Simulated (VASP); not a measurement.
# MoW (Cmmm) in VASP: single point with PBEsol

Aim: the single point of MoW with PBEsol.

Everything below comes from runs of VASP 6.6.1. Logs are shortened: lines on timing, memory, paths and dates and some standing lists are left out, and cuts for length are marked.

### 1 The cell of the first run

Symmetry: Cmmm, No. 65, orthorhombic system. Conventional cell: a = 3.159 Å, b = 4.469 Å, c = 4.487 Å, α = 90.00°, β = 90.00°, γ = 90.00°. Within 3.6 Å of Mo (site symmetry mmm) lie 6 Mo at 2.74 to 3.16 Å and 8 W at 2.74 to 3.17 Å. Within 3.6 Å of W (site symmetry mmm) lie 6 W at 2.74 to 3.16 Å and 8 Mo at 2.74 to 3.17 Å.

### 2 Single point, PBEsol, non-collinear spin, zero start, spin-orbit coupling

INCAR

```
SYSTEM = MoW
PREC = Accurate
ENCUT = 520
EDIFF = 1E-6
ISMEAR = 0
SIGMA = 0.05
LREAL = .FALSE.
LASPH = .TRUE.
NELM = 150
ALGO = Normal
ISIF = 2
LWAVE = .FALSE.
LCHARG = .FALSE.
MAGMOM = 0 0 0 0 0 0
LORBIT = 11
LSORBIT = .TRUE.
GGA_COMPAT = .FALSE.
LORBMOM = .TRUE.
LMAXMIX = 4
GGA = PS
NBANDS = 40
KPAR = 2
```

KPOINTS

```
Automatic mesh
0
G
  16 16 10
  0 0 0
```

POSCAR

```
MoW
1.0
    1.5792827000     -2.2342993900      0.0000000000
    1.5792827000      2.2342993900      0.0000000000
    0.0000000000      0.0000000000      4.4865940400
Mo W
1 1
Direct
    0.0000000000      0.0000000000      0.0000000000
    0.5000000000      0.5000000000      0.5000000000
```

Potentials or basis: VASP PAW PBE potentials, release 64 (Mo_sv, W_sv).

The run is started by

```sh
$ cat potpaw_PBE.64/Mo_sv/POTCAR potpaw_PBE.64/W_sv/POTCAR > POTCAR
$ mpirun -np 2 vasp_ncl > vasp.out
```

OUTCAR:

```text
SYSTEM = MoW
   PREC = Accurate
   ENCUT = 520
   EDIFF = 1E-6
   ISMEAR = 0
   LREAL = .FALSE.
   LASPH = .TRUE.
   NELM = 150
   ISIF = 2
   LORBIT = 11
   LSORBIT = .TRUE.
   GGA = PS

 ion  position               nearest neighbor table
   1  0.000  0.000  0.000-   2 2.74   2 2.74   2 2.74   2 2.74   2 3.17   2 3.17   2 3.17   2 3.17

   2  0.500  0.500  0.500-   1 2.74   1 2.74   1 2.74   1 2.74   1 3.17   1 3.17   1 3.17   1 3.17

  LATTYP: Found a base centered orthorhombic cell.
 ALAT       =     3.1585654000
 B/A-ratio  =     1.4147558192
 C/A-ratio  =     1.4204531082

  Lattice vectors:

 A1 = (   1.5792827000,  -2.2342993900,   0.0000000000)
 A2 = (   1.5792827000,   2.2342993900,   0.0000000000)
 A3 = (   0.0000000000,   0.0000000000,   4.4865940400)

Analysis of symmetry for initial positions (statically):
=====================================================================
 Subroutine PRICEL returns:
 Original cell was already a primitive cell.

 Routine SETGRP: Setting up the symmetry group for a
 base centered orthorhombic supercell.

 Subroutine GETGRP returns: Found  8 space group operations
 (whereof  8 operations were pure point group operations)
 out of a pool of  8 trial point group operations.

The static configuration has the point symmetry D_2h.

Analysis of symmetry for dynamics (positions and initial velocities):
=====================================================================
 Subroutine PRICEL returns:
 Original cell was already a primitive cell.

 Routine SETGRP: Setting up the symmetry group for a
 base centered orthorhombic supercell.

 Subroutine GETGRP returns: Found  8 space group operations
 (whereof  8 operations were pure point group operations)
 out of a pool of  8 trial point group operations.

The dynamic configuration has the point symmetry D_2h.

Analysis of structural, dynamic, and magnetic symmetry:
=====================================================================
 Subroutine PRICEL returns:
 Original cell was already a primitive cell.

 Routine SETGRP: Setting up the symmetry group for a
 base centered orthorhombic supercell.

 Subroutine GETGRP returns: Found  8 space group operations
 (whereof  8 operations were pure point group operations)
 out of a pool of  8 trial point group operations.

The overall configuration has the point symmetry D_2h.

[... 1213 lines left out ...]
      0.00000      0.00000      0.00000        -0.000000     -0.000000      0.000000
      1.57928      0.00000      2.24330         0.000000      0.000000      0.000000
 -----------------------------------------------------------------------------------
    total drift:                                0.000000      0.000000      0.000000

  FREE ENERGIE OF THE ION-ELECTRON SYSTEM (eV)
  ---------------------------------------------------
  free  energy   TOTEN  =       -26.5025503978 eV

  energy  without entropy=      -26.5013823680  energy(sigma->0) =      -26.50196638

 orbital moment (x)

 # of ion     p       d       tot
 ----------------------------------------
  1         0.000   0.000   0.000
  2         0.000   0.000   0.000
 ----------------------------------------
            0.000   0.000   0.000

 orbital moment (y)

 # of ion     p       d       tot
 ----------------------------------------
  1         0.000   0.000   0.000
  2         0.000   0.000   0.000
 ----------------------------------------
            0.000   0.000   0.000

 orbital moment (z)

 # of ion     p       d       tot
 ----------------------------------------
  1         0.000   0.000   0.000
  2         0.000   0.000   0.000
 ----------------------------------------
            0.000   0.000   0.000

 Spin-Orbit-Coupling matrix elements

 Ion:    1  E_soc:     -0.2125792
 l=   1
     0.0000000    -0.0299622    -0.0300246
    -0.0299622     0.0000000    -0.0298491
    -0.0300246    -0.0298491     0.0000000
 l=   2
     0.0000000    -0.0010127     0.0000000    -0.0015113    -0.0035220
    -0.0010127     0.0000000    -0.0030179    -0.0011158    -0.0011374
     0.0000000    -0.0030179     0.0000000    -0.0041447     0.0000000
    -0.0015113    -0.0011158    -0.0041447     0.0000000    -0.0009920
    -0.0035220    -0.0011374     0.0000000    -0.0009920     0.0000000
 l=   3
     0.0000000     0.0000000     0.0000000     0.0000000     0.0000000     0.0000000     0.0000000
     0.0000000     0.0000000     0.0000000     0.0000000     0.0000000     0.0000000     0.0000000
     0.0000000     0.0000000     0.0000000     0.0000000     0.0000000     0.0000000     0.0000000
     0.0000000     0.0000000     0.0000000     0.0000000     0.0000000     0.0000000     0.0000000
     0.0000000     0.0000000     0.0000000     0.0000000     0.0000000     0.0000000     0.0000000
     0.0000000     0.0000000     0.0000000     0.0000000     0.0000000     0.0000000     0.0000000
     0.0000000     0.0000000     0.0000000     0.0000000     0.0000000     0.0000000     0.0000000

 Ion:    2  E_soc:     -1.6137503
 l=   1
     0.0000000    -0.2301172    -0.2297000
    -0.2301172     0.0000000    -0.2304388
    -0.2297000    -0.2304388     0.0000000
 l=   2
     0.0000000    -0.0074394     0.0000000    -0.0094891    -0.0346817
    -0.0074394     0.0000000    -0.0216802    -0.0069065    -0.0068635
     0.0000000    -0.0216802     0.0000000    -0.0241227     0.0000000
    -0.0094891    -0.0069065    -0.0241227     0.0000000    -0.0054359
    -0.0346817    -0.0068635     0.0000000    -0.0054359     0.0000000
 l=   3
     0.0000000     0.0000000     0.0000000     0.0000000     0.0000000     0.0000000     0.0000000
     0.0000000     0.0000000     0.0000000     0.0000000     0.0000000     0.0000000     0.0000000
     0.0000000     0.0000000     0.0000000     0.0000000     0.0000000     0.0000000     0.0000000
     0.0000000     0.0000000     0.0000000     0.0000000     0.0000000     0.0000000     0.0000000
     0.0000000     0.0000000     0.0000000     0.0000000     0.0000000     0.0000000     0.0000000
     0.0000000     0.0000000     0.0000000     0.0000000     0.0000000     0.0000000     0.0000000
     0.0000000     0.0000000     0.0000000     0.0000000     0.0000000     0.0000000     0.0000000

 total charge

# of ion       s       p       d       tot
------------------------------------------
    1        2.373   6.217   3.916  12.505
    2        2.413   6.329   3.348  12.090
--------------------------------------------------
tot          4.786  12.546   7.263  24.596

 magnetization (x)

# of ion       s       p       d       tot
------------------------------------------
    1        0.000   0.000   0.000   0.000
    2        0.000   0.000   0.000   0.000
--------------------------------------------------
tot          0.000   0.000   0.000   0.000

 magnetization (y)

# of ion       s       p       d       tot
------------------------------------------
    1        0.000   0.000   0.000   0.000
    2        0.000   0.000   0.000   0.000
--------------------------------------------------
tot          0.000   0.000   0.000   0.000

 magnetization (z)

# of ion       s       p       d       tot
------------------------------------------
    1        0.000   0.000   0.000   0.000
    2        0.000   0.000   0.000   0.000
--------------------------------------------------
tot          0.000   0.000   0.000   0.000
```

stdout:

```text
POSCAR found type information on POSCAR MoW
 POSCAR found :  2 types and       2 ions
 scaLAPACK will be used
 -----------------------------------------------------------------------------
|                                                                             |
|                                                                             |
|     You enforced a specific xc type in the INCAR file but a different       |
|     I HOPE YOU KNOW WHAT YOU ARE DOING!                                     |
|                                                                             |
 -----------------------------------------------------------------------------

 LDA part: xc-table for (Slater+PW92), standard interpolation
 POSCAR, INCAR and KPOINTS ok, starting setup
 FFT: planning ... GRIDC
 FFT: planning ... GRID_SOFT
 FFT: planning ... GRID
 WAVECAR not read
 entering main loop
```

It took 3 min on 2 MPI ranks of Intel Xeon 6975P-C (Granite Rapids), shared host; peak memory 0.78 GiB.

What came out:

| Property | Result |
| --- | --- |
| Free energy | -26.5026 eV |
| Pressure | -4.9 GPa |
| Net moment | 0.00 μB per cell |
| Valence electrons inside the program's atomic spheres | Mo 12.51; W 12.09 |

Moments on the atoms (μB; x, y, z):
```
Mo  0.00 0.00 0.00
W   0.00 0.00 0.00
```

Caveat: the cell stands under tension; the PAW data sets were made with another functional, which shifts forces and pressure a little.
